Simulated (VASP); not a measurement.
# MgRh (Pm-3m) in VASP: notebook

One crystal, MgRh, is run at these levels: r2SCAN; tasks: single point.

Everything below comes from runs of VASP 6.6.1. Logs are shortened: lines on timing, memory, paths and dates and some standing lists are left out, and cuts for length are marked.

**1. The crystal as given**

The structure is cubic, space group Pm-3m (No. 221). The conventional cell has a = 3.109 Å, b = 3.109 Å, c = 3.109 Å, α = 90.00°, β = 90.00°, γ = 90.00°. Mg (site symmetry m-3m) has 8 Rh at 2.69 Å as nearest neighbours. Around Rh (site symmetry m-3m) lie 8 Mg at 2.69 Å.

**2. Single point, r2SCAN**

File POSCAR:

```
MgRh
1.0
    3.1094964212      0.0000000000      0.0000000000
    0.0000000000      3.1094964212      0.0000000000
    0.0000000000      0.0000000000      3.1094964212
Mg Rh
1 1
Direct
    0.0000000000      0.0000000000      0.0000000000
    0.5000000000      0.5000000000      0.5000000000
```

File INCAR.step1:

```
SYSTEM = MgRh
PREC     = Accurate       ! precision mode
ENCUT    = 520            ! plane-wave cutoff, eV
ISMEAR   = -1             ! smearing method
SIGMA    = 0.1            ! smearing width, eV
LREAL    = .False.        ! projectors in reciprocal space
LASPH    = .True.         ! aspherical terms in the spheres
NELM     = 60             ! most SCF steps
NBANDS   = 16             ! bands
GGA      = PE             ! functional
ALGO     = Normal         ! electronic algorithm
EDIFF    = 1E-4           ! SCF threshold, eV
LWAVE    = .True.         ! write WAVECAR
LCHARG   = .False.        ! write CHGCAR
```

File INCAR.step2:

```
SYSTEM = MgRh
PREC     = Accurate       ! precision mode
ENCUT    = 520            ! plane-wave cutoff, eV
EDIFF    = 1E-7           ! SCF threshold, eV
ISMEAR   = -1             ! smearing method
SIGMA    = 0.1            ! smearing width, eV
LREAL    = .False.        ! projectors in reciprocal space
LASPH    = .True.         ! aspherical terms in the spheres
NELM     = 60             ! most SCF steps
ALGO     = Normal         ! electronic algorithm
ISIF     = 2              ! what is computed and relaxed
LWAVE    = .False.        ! write WAVECAR
LCHARG   = .False.        ! write CHGCAR
METAGGA  = R2SCAN         ! meta-GGA
LMIXTAU  = .True.       
NBANDS   = 16             ! bands
ISTART   = 1
```

File KPOINTS:

```
Automatic mesh
0
Gamma
  7 7 7
  0 0 0
```

Potentials or basis: VASP PAW PBE potentials, release 64 (Mg, Rh_pv).

The run is started by

```console
cat potpaw_PBE.64/Mg/POTCAR potpaw_PBE.64/Rh_pv/POTCAR > POTCAR
cp INCAR.step1 INCAR
mpirun -np 1 vasp_std > vasp.out
cp INCAR.step2 INCAR
mpirun -np 1 vasp_std > vasp.out
```

OUTCAR:

```text
SYSTEM = MgRh
   PREC = Accurate
   ENCUT = 520
   EDIFF = 1E-7
   ISMEAR = -1
   LREAL = .False.
   LASPH = .True.
   NELM = 60
   ISIF = 2
   METAGGA = R2SCAN
   ISTART = 1

 ion  position               nearest neighbor table
   1  0.000  0.000  0.000-   2 2.69   2 2.69   2 2.69   2 2.69   2 2.69   2 2.69   2 2.69   2 2.69

   2  0.500  0.500  0.500-   1 2.69   1 2.69   1 2.69   1 2.69   1 2.69   1 2.69   1 2.69   1 2.69

  LATTYP: Found a simple cubic cell.
 ALAT       =     3.1094964212

  Lattice vectors:

 A1 = (   3.1094964212,   0.0000000000,   0.0000000000)
 A2 = (   0.0000000000,   3.1094964212,   0.0000000000)
 A3 = (   0.0000000000,   0.0000000000,   3.1094964212)

Analysis of symmetry for initial positions (statically):
=====================================================================
 Subroutine PRICEL returns:
 Original cell was already a primitive cell.

 Routine SETGRP: Setting up the symmetry group for a
 simple cubic supercell.

 Subroutine GETGRP returns: Found 48 space group operations
 (whereof 48 operations were pure point group operations)
 out of a pool of 48 trial point group operations.

The static configuration has the point symmetry O_h .

Analysis of symmetry for dynamics (positions and initial velocities):
=====================================================================
 Subroutine PRICEL returns:
 Original cell was already a primitive cell.

 Routine SETGRP: Setting up the symmetry group for a
 simple cubic supercell.

 Subroutine GETGRP returns: Found 48 space group operations
 (whereof 48 operations were pure point group operations)
 out of a pool of 48 trial point group operations.

The dynamic configuration has the point symmetry O_h .

 Subroutine INISYM returns: Found 48 space group operations
 (whereof 48 operations are pure point group operations),
 and found     1 'primitive' translations

----------------------------------------------------------------------------------------

                                     Primitive cell

  volume of cell :      30.0656

  direct lattice vectors                    reciprocal lattice vectors
     3.109496421  0.000000000  0.000000000     0.321595482  0.000000000  0.000000000
     0.000000000  3.109496421  0.000000000     0.000000000  0.321595482  0.000000000
     0.000000000  0.000000000  3.109496421     0.000000000  0.000000000  0.321595482

  length of vectors
     3.109496421  3.109496421  3.109496421     0.321595482  0.321595482  0.321595482

  position of ions in fractional coordinates (direct lattice)
     0.000000000  0.000000000  0.000000000
     0.500000000  0.500000000  0.500000000

  ion indices of the primitive-cell ions
   primitive index   ion index
                 1           1
                 2           2

----------------------------------------------------------------------------------------

 KPOINTS: Automatic mesh

Automatic generation of k-mesh.
 Grid dimensions read from file:
 generate k-points for:    7    7    7

 Generating k-lattice:

  Cartesian coordinates                     Fractional coordinates (reciprocal lattice)
     0.045942212  0.000000000  0.000000000     0.142857143  0.000000000  0.000000000
     0.000000000  0.045942212  0.000000000     0.000000000  0.142857143  0.000000000
     0.000000000  0.000000000  0.045942212     0.000000000  0.000000000  0.142857143

  Length of vectors
     0.045942212  0.045942212  0.045942212

  Shift w.r.t. Gamma in fractional coordinates (k-lattice)
     0.000000000  0.000000000  0.000000000

 Subroutine IBZKPT returns following result:
 ===========================================

 Found     20 irreducible k-points:

 Following reciprocal coordinates:
            Coordinates               Weight
  0.000000  0.000000  0.000000      1.000000
  0.142857  0.000000  0.000000      6.000000
  0.285714  0.000000  0.000000      6.000000
  0.428571  0.000000  0.000000      6.000000
  0.142857  0.142857  0.000000     12.000000
  0.285714  0.142857  0.000000     24.000000
[... 12 lines left out ...]
  0.428571  0.428571  0.285714     24.000000
  0.428571  0.428571  0.428571      8.000000
   k-points           NKPTS =     20   k-points in BZ     NKDIM =     20   number of bands    NBANDS=     16
   number of dos      NEDOS =    301   number of ions     NIONS =      2
   total plane-waves  NPLWV =  13824
   dimension x,y,z NGX =    24 NGY =   24 NGZ =   24
   dimension x,y,z NGXF=    48 NGYF=   48 NGZF=   48
   ions per type =               1   1
   NGX,Y,Z   is equivalent  to a cutoff of  12.83, 12.83, 12.83 a.u.
   NGXF,Y,Z  is equivalent  to a cutoff of  25.66, 25.66, 25.66 a.u.
 SYSTEM =  MgRh
   PREC   = accura    normal or accurate (medium, high low for compatibility)
   ISTART =      1    job   : 0-new  1-cont  2-samecut
   ICHARG =      0    charge: 1-file 2-atom 10-const
   ISPIN  =      1    spin polarized calculation?
   LNONCOLLINEAR =      F non collinear calculations
   LSORBIT =      F    spin-orbit coupling
   LASPH  =      T    aspherical Exc in radial PAW
   ENCUT  =  520.0 eV  38.22 Ry    6.18 a.u.   5.78  5.78  5.78*2*pi/ulx,y,z
   NELM   =     60;   NELMIN=  2; NELMDL=  0     # of ELM steps
   EDIFF  = 0.1E-06   stopping-criterion for ELM
   LREAL  =      F    real-space projection
   EDIFFG = 0.1E-05   stopping-criterion for IOM
   NSW    =      0    number of steps for IOM
   IBRION =     -1    ionic relax: 0-MD 1-quasi-New 2-CG
   NFREE  =      0    steps in history (QN), initial steepest desc. (CG)
   ISIF   =      2    stress and relaxation
   ISYM   =      2    0-nonsym 1-usesym 2-fastsym
   POTIM  = 0.5000    time-step for ionic-motion
   TEBEG  =    0.0;   TEEND  =   0.0 temperature during run
   PSTRESS=    0.0 pullay stress
   NELECT =      17.0000    total number of electrons
   NUPDOWN=      -1.0000    fix difference up-down
   EMIN   =  10.00;   EMAX   =-10.00  energy-range for DOS
   EFERMI =   0.00;   METHOD = LEGACY
   ISMEAR =    -1;   SIGMA  =   0.10  broadening in eV -4-tet -1-fermi 0-gaus
   EFERMI_NEDOS =   21; number of points for ismear=-14 and -15
   IALGO  =     38    algorithm
   IMIX   =      4    mixing-type and parameters
     AMIX     =   0.40;   BMIX     =  1.00
     AMIX_MAG =   1.60;   BMIX_MAG =  1.00
  volume/ion in A,a.u.               =      15.03       101.45
  Fermi-wavevector in a.u.,A,eV,Ry     =   1.353737  2.558193 24.934102  1.832605
  Thomas-Fermi vector in A             =   2.480968
   LORBIT       =      0    0 simple, 1 ext, 2 COOP (PROOUT), +10 PAW based schemes
   METAGGA = R2SCAN    functional components
   LHFCALC =     F    Hartree Fock is set to
   AEXX    =    0.0000 exact exchange contribution
   IVDW    =     0    specifies the selected vdW correction
   LEPSILON=     F    determine dielectric tensor
   LRPA    =     F    only Hartree local field effects (RPA)
 non-spin polarized calculation
  energy-cutoff  :      520.00
  volume of cell :       30.07
 maximum number of plane-waves:       819
 NGX is ok and might be reduce to    24
   NGX = 11   NGY = 11   NGZ = 11

 number of electron      17.0000008 magnetization

 Free energy of the ion-electron system (eV)
  ---------------------------------------------------
  ext. energy  EPLUGINS =         0.00000000
  ---------------------------------------------------
  free energy    TOTEN  =       -29.25945323 eV

  energy without entropy =      -29.21761444  energy(sigma->0) =      -29.23853384

 E-fermi :   6.6032     XC(G=0): -12.5099

 val. band max:        6.5838007718   @ k =   0.4286   0.4286   0.0000
 cond. band min:       6.6231193723   @ k =   0.4286   0.4286   0.1429
 fundamental gap:      0.0393186005
 Fermi energy:         6.6032029433

 k-point     1 :       0.0000    0.0000    0.0000
  band No.  band energies     occupation
      1     -40.1300      2.00000
      2     -40.1300      2.00000
      3     -40.1300      2.00000
      4      -0.7740      2.00000
      5       3.5117      2.00000
      6       3.5117      2.00000
[... 8 lines left out ...]
     15      24.3753      0.00000
     16      26.2094      0.00000

 k-point     2 :       0.1429    0.0000    0.0000
  band No.  band energies     occupation
      1     -40.1487      2.00000
      2     -40.1286      2.00000
      3     -40.1286      2.00000
      4      -0.4016      2.00000
      5       3.6042      2.00000
      6       3.6733      2.00000
[... 8 lines left out ...]
     15      25.5791      0.00000
     16      26.2188      0.00000

 k-point     3 :       0.2857    0.0000    0.0000
  band No.  band energies     occupation
      1     -40.1904      2.00000
      2     -40.1253      2.00000
      3     -40.1253      2.00000
      4       0.6209      2.00000
      5       3.8235      2.00000
      6       3.9902      2.00000
[... 8 lines left out ...]
     15      24.6478      0.00000
     16      24.6478      0.00000

 k-point     4 :       0.4286    0.0000    0.0000
  band No.  band energies     occupation
      1     -40.2237      2.00000
      2     -40.1226      2.00000
      3     -40.1226      2.00000
      4       1.8819      2.00000
      5       3.9767      2.00000
      6       4.0124      2.00000
[... 8 lines left out ...]
     15      22.8105      0.00000
     16      22.8105      0.00000

 k-point     5 :       0.1429    0.1429    0.0000
  band No.  band energies     occupation
      1     -40.1476      2.00000
      2     -40.1466      2.00000
      3     -40.1271      2.00000
      4      -0.0365      2.00000
      5       3.7169      2.00000
      6       3.8229      2.00000
[... 8 lines left out ...]
     15      24.9374      0.00000
     16      26.1807      0.00000

 k-point     6 :       0.2857    0.1429    0.0000
  band No.  band energies     occupation
      1     -40.1886      2.00000
      2     -40.1436      2.00000
      3     -40.1238      2.00000
      4       0.9589      2.00000
      5       3.8936      2.00000
      6       4.1452      2.00000
[... 8 lines left out ...]
     15      23.1893      0.00000
     16      24.7677      0.00000
[... 191 lines left out ...]
 k-point    17 :       0.2857    0.2857    0.2857
  band No.  band energies     occupation
      1     -40.1799      2.00000
      2     -40.1784      2.00000
      3     -40.1784      2.00000
      4       2.6300      2.00000
      5       4.2173      2.00000
      6       4.2173      2.00000
[... 8 lines left out ...]
     15      20.0625      0.00000
     16      26.1930      0.00000

 k-point    18 :       0.4286    0.2857    0.2857
  band No.  band energies     occupation
      1     -40.2112      2.00000
      2     -40.1762      2.00000
      3     -40.1755      2.00000
      4       3.0158      2.00000
      5       3.8827      2.00000
      6       4.0139      2.00000
[... 8 lines left out ...]
     15      20.4702      0.00000
     16      24.2603      0.00000

 k-point    19 :       0.4286    0.4286    0.2857
  band No.  band energies     occupation
      1     -40.2080      2.00000
      2     -40.2078      2.00000
      3     -40.1728      2.00000
      4       2.9560      2.00000
      5       3.7275      2.00000
      6       3.7937      2.00000
[... 8 lines left out ...]
     15      18.4938      0.00000
     16      21.5504      0.00000

 k-point    20 :       0.4286    0.4286    0.4286
  band No.  band energies     occupation
      1     -40.2049      2.00000
      2     -40.2047      2.00000
      3     -40.2047      2.00000
      4       3.1576      2.00000
      5       3.3211      2.00000
      6       3.3211      2.00000
[... 8 lines left out ...]
     15      16.8011      0.00000
     16      18.7749      0.00000

------------------------ aborting loop because EDIFF is reached ----------------------------------------

  FORCE on cell =-STRESS in cart. coord.  units (eV):
  Direction    XX          YY          ZZ          XY          YZ          ZX
  --------------------------------------------------------------------------------------
  -------------------------------------------------------------------------------------
  Total       -0.4232515     -0.4232515     -0.4232515     -0.0000000      0.0000000     -0.0000000
  in kB      -22.5547964    -22.5547964    -22.5547964     -0.0000000      0.0000000     -0.0000000
  external PRESSURE =     -22.5547964 kB  Pullay stress =       0.0000000 kB

 VOLUME and BASIS-vectors are now :
 -----------------------------------------------------------------------------
  energy-cutoff  :      520.00
  volume of cell :       30.07
      direct lattice vectors                 reciprocal lattice vectors
     3.109496421  0.000000000  0.000000000     0.321595482  0.000000000  0.000000000
     0.000000000  3.109496421  0.000000000     0.000000000  0.321595482  0.000000000
     0.000000000  0.000000000  3.109496421     0.000000000  0.000000000  0.321595482

 POSITION                                       TOTAL-FORCE (eV/Angst)
 -----------------------------------------------------------------------------------
      0.00000      0.00000      0.00000         0.000000      0.000000      0.000000
      1.55475      1.55475      1.55475         0.000000      0.000000      0.000000
 -----------------------------------------------------------------------------------
    total drift:                                0.000000     -0.000000     -0.000000

  FREE ENERGIE OF THE ION-ELECTRON SYSTEM (eV)
  ---------------------------------------------------
  free  energy   TOTEN  =       -29.2594532299 eV

  energy  without entropy=      -29.2176144446  energy(sigma->0) =      -29.23853384
```

Wall time 36 s (1 thread of Intel Xeon Platinum 8375C at 2.90GHz (Ice Lake), shared host); peak memory 0.14 GiB.

What came out:

| Item | Value |
| --- | --- |
| Free energy | -29.2595 eV |
| Pressure | -2.3 GPa |
| Band gap on the k mesh | none (metal or under the smearing width) |

Caveat: the PAW data sets were made with another functional, which shifts forces and pressure a little.

**3. Single point, r2SCAN**

This run uses another cell than the first one, of 15.48 Å³/atom, 1.030 times its volume.

File POSCAR:

```
MgRh
1.0
    3.1399836243      0.0000000000      0.0000000000
    0.0000000000      3.1399836243      0.0000000000
    0.0000000000      0.0000000000      3.1399836243
Mg Rh
1 1
Direct
    0.0000000000      0.0000000000      0.0000000000
    0.5000000000      0.5000000000      0.5000000000
```

File INCAR.step1:

```
SYSTEM = MgRh
PREC = Accurate
ENCUT = 520
ISMEAR = -1
SIGMA = 0.1
LREAL = .False.
LASPH = .True.
NELM = 80
NBANDS = 16
GGA = PE
ALGO = Normal
EDIFF = 1E-4
LWAVE = .True.
LCHARG = .False.
```

File INCAR.step2:

```
SYSTEM = MgRh
PREC = Accurate
ENCUT = 520
EDIFF = 1E-6
ISMEAR = -1
SIGMA = 0.1
LREAL = .False.
LASPH = .True.
NELM = 80
ALGO = Normal
ISIF = 2
LWAVE = .False.
LCHARG = .False.
METAGGA = R2SCAN
LMIXTAU = .True.
NBANDS = 16
ISTART = 1
```

File KPOINTS:

```
regular mesh
0
Gamma
  7 7 7
  0 0 0
```

Potentials or basis: VASP PAW PBE potentials, release 64 (Mg, Rh_pv).

The run is started by

```console
cat potpaw_PBE.64/Mg/POTCAR potpaw_PBE.64/Rh_pv/POTCAR > POTCAR
cp INCAR.step1 INCAR
mpirun -np 1 vasp_std > vasp.out
cp INCAR.step2 INCAR
mpirun -np 1 vasp_std > vasp.out
```

It took 40 s on 1 thread of Intel Xeon Platinum 8375C at 2.90GHz (Ice Lake), shared host; peak memory 0.14 GiB.

The run converged. Its results:

```
Free energy            : -29.2378 eV
Pressure               : -5.5 GPa
Band gap on the k mesh : none (metal or under the smearing width)
```

Levels at points of the mesh, in eV from the Fermi level:
| k point | band 6 | band 7 | band 8 | band 9 | band 10 | band 11 | band 12 | band 13 |
| --- | --- | --- | --- | --- | --- | --- | --- | --- |
| (0.00, 0.00, 0.00) | -2.95 | -0.42 | -0.42 | -0.42 | 8.54 | 8.54 | 8.54 | 11.62 |

Caveat: the PAW data sets were made with another functional, which shifts forces and pressure a little.

**4. Single point, r2SCAN**

This run uses another cell than the first one, of 15.93 Å³/atom, 1.059 times its volume.

File POSCAR:

```
MgRh
1.0
    3.1698900302      0.0000000000      0.0000000000
    0.0000000000      3.1698900302      0.0000000000
    0.0000000000      0.0000000000      3.1698900302
Mg Rh
1 1
Direct
    0.0000000000      0.0000000000      0.0000000000
    0.5000000000      0.5000000000      0.5000000000
```

File INCAR.step1:

```
PREC = Accurate ; ENCUT = 520
ISMEAR = -1 ; SIGMA = 0.1
LREAL = False ; LASPH = True
NELM = 80 ; NBANDS = 16
GGA = PE ; ALGO = Normal
EDIFF = 1E-4 ; LWAVE = True
LCHARG = False
```

File INCAR.step2:

```
PREC = Accurate ; ENCUT = 520
EDIFF = 1E-6 ; ISMEAR = -1
SIGMA = 0.1 ; LREAL = False
LASPH = True ; NELM = 80
ALGO = Normal ; ISIF = 2
LWAVE = False ; LCHARG = False
METAGGA = R2SCAN ; LMIXTAU = True
NBANDS = 16 ; ISTART = 1
```

File KPOINTS:

```
Automatic mesh
0
Gamma
  7 7 7
```

The run is started by

```console
cat potpaw_PBE.64/Mg/POTCAR potpaw_PBE.64/Rh_pv/POTCAR > POTCAR
cp INCAR.step1 INCAR
mpirun -np 1 vasp_std > vasp.out
cp INCAR.step2 INCAR
mpirun -np 1 vasp_std > vasp.out
```

It took 41 s on 1 thread of Intel Xeon Platinum 8375C at 2.90GHz (Ice Lake), shared host; peak memory 0.15 GiB.

Results (log left out):

```
Free energy            : -29.1994 eV
Pressure               : -8.2 GPa
Band gap on the k mesh : none (metal or under the smearing width)
```

Levels at points of the mesh, in eV from the Fermi level:
```
           k point  band 6  band 7  band 8  band 9  band 10  band 11  band 12  band 13
(0.00, 0.00, 0.00)   -2.82   -0.41   -0.41   -0.41     8.38     8.38     8.38    11.44
```

Caveat: the PAW data sets were made with another functional, which shifts forces and pressure a little.

**5. Summary**

| cell | gap on the mesh (eV) | pressure (GPa) |
| --- | --- | --- |
| Pm-3m, 15.03 Å³/atom | none | -2.3 |
| Pm-3m, 15.48 Å³/atom | none | -5.5 |
| Pm-3m, 15.93 Å³/atom | none | -8.2 |

Alike in all rows: task single point; level r2SCAN; potentials or basis VASP PAW PBE potentials, release 64 (Mg, Rh_pv); no spin polarisation; k mesh 7 × 7 × 7; cutoff (eV) 520; smearing fermi-dirac 0.1 eV.

Every run on the cell as given and a fine mesh finds a metal.

Caveats: the PAW data sets were made with another functional, which shifts forces and pressure a little.

Absolute energies hang on the potentials; compare differences alone.
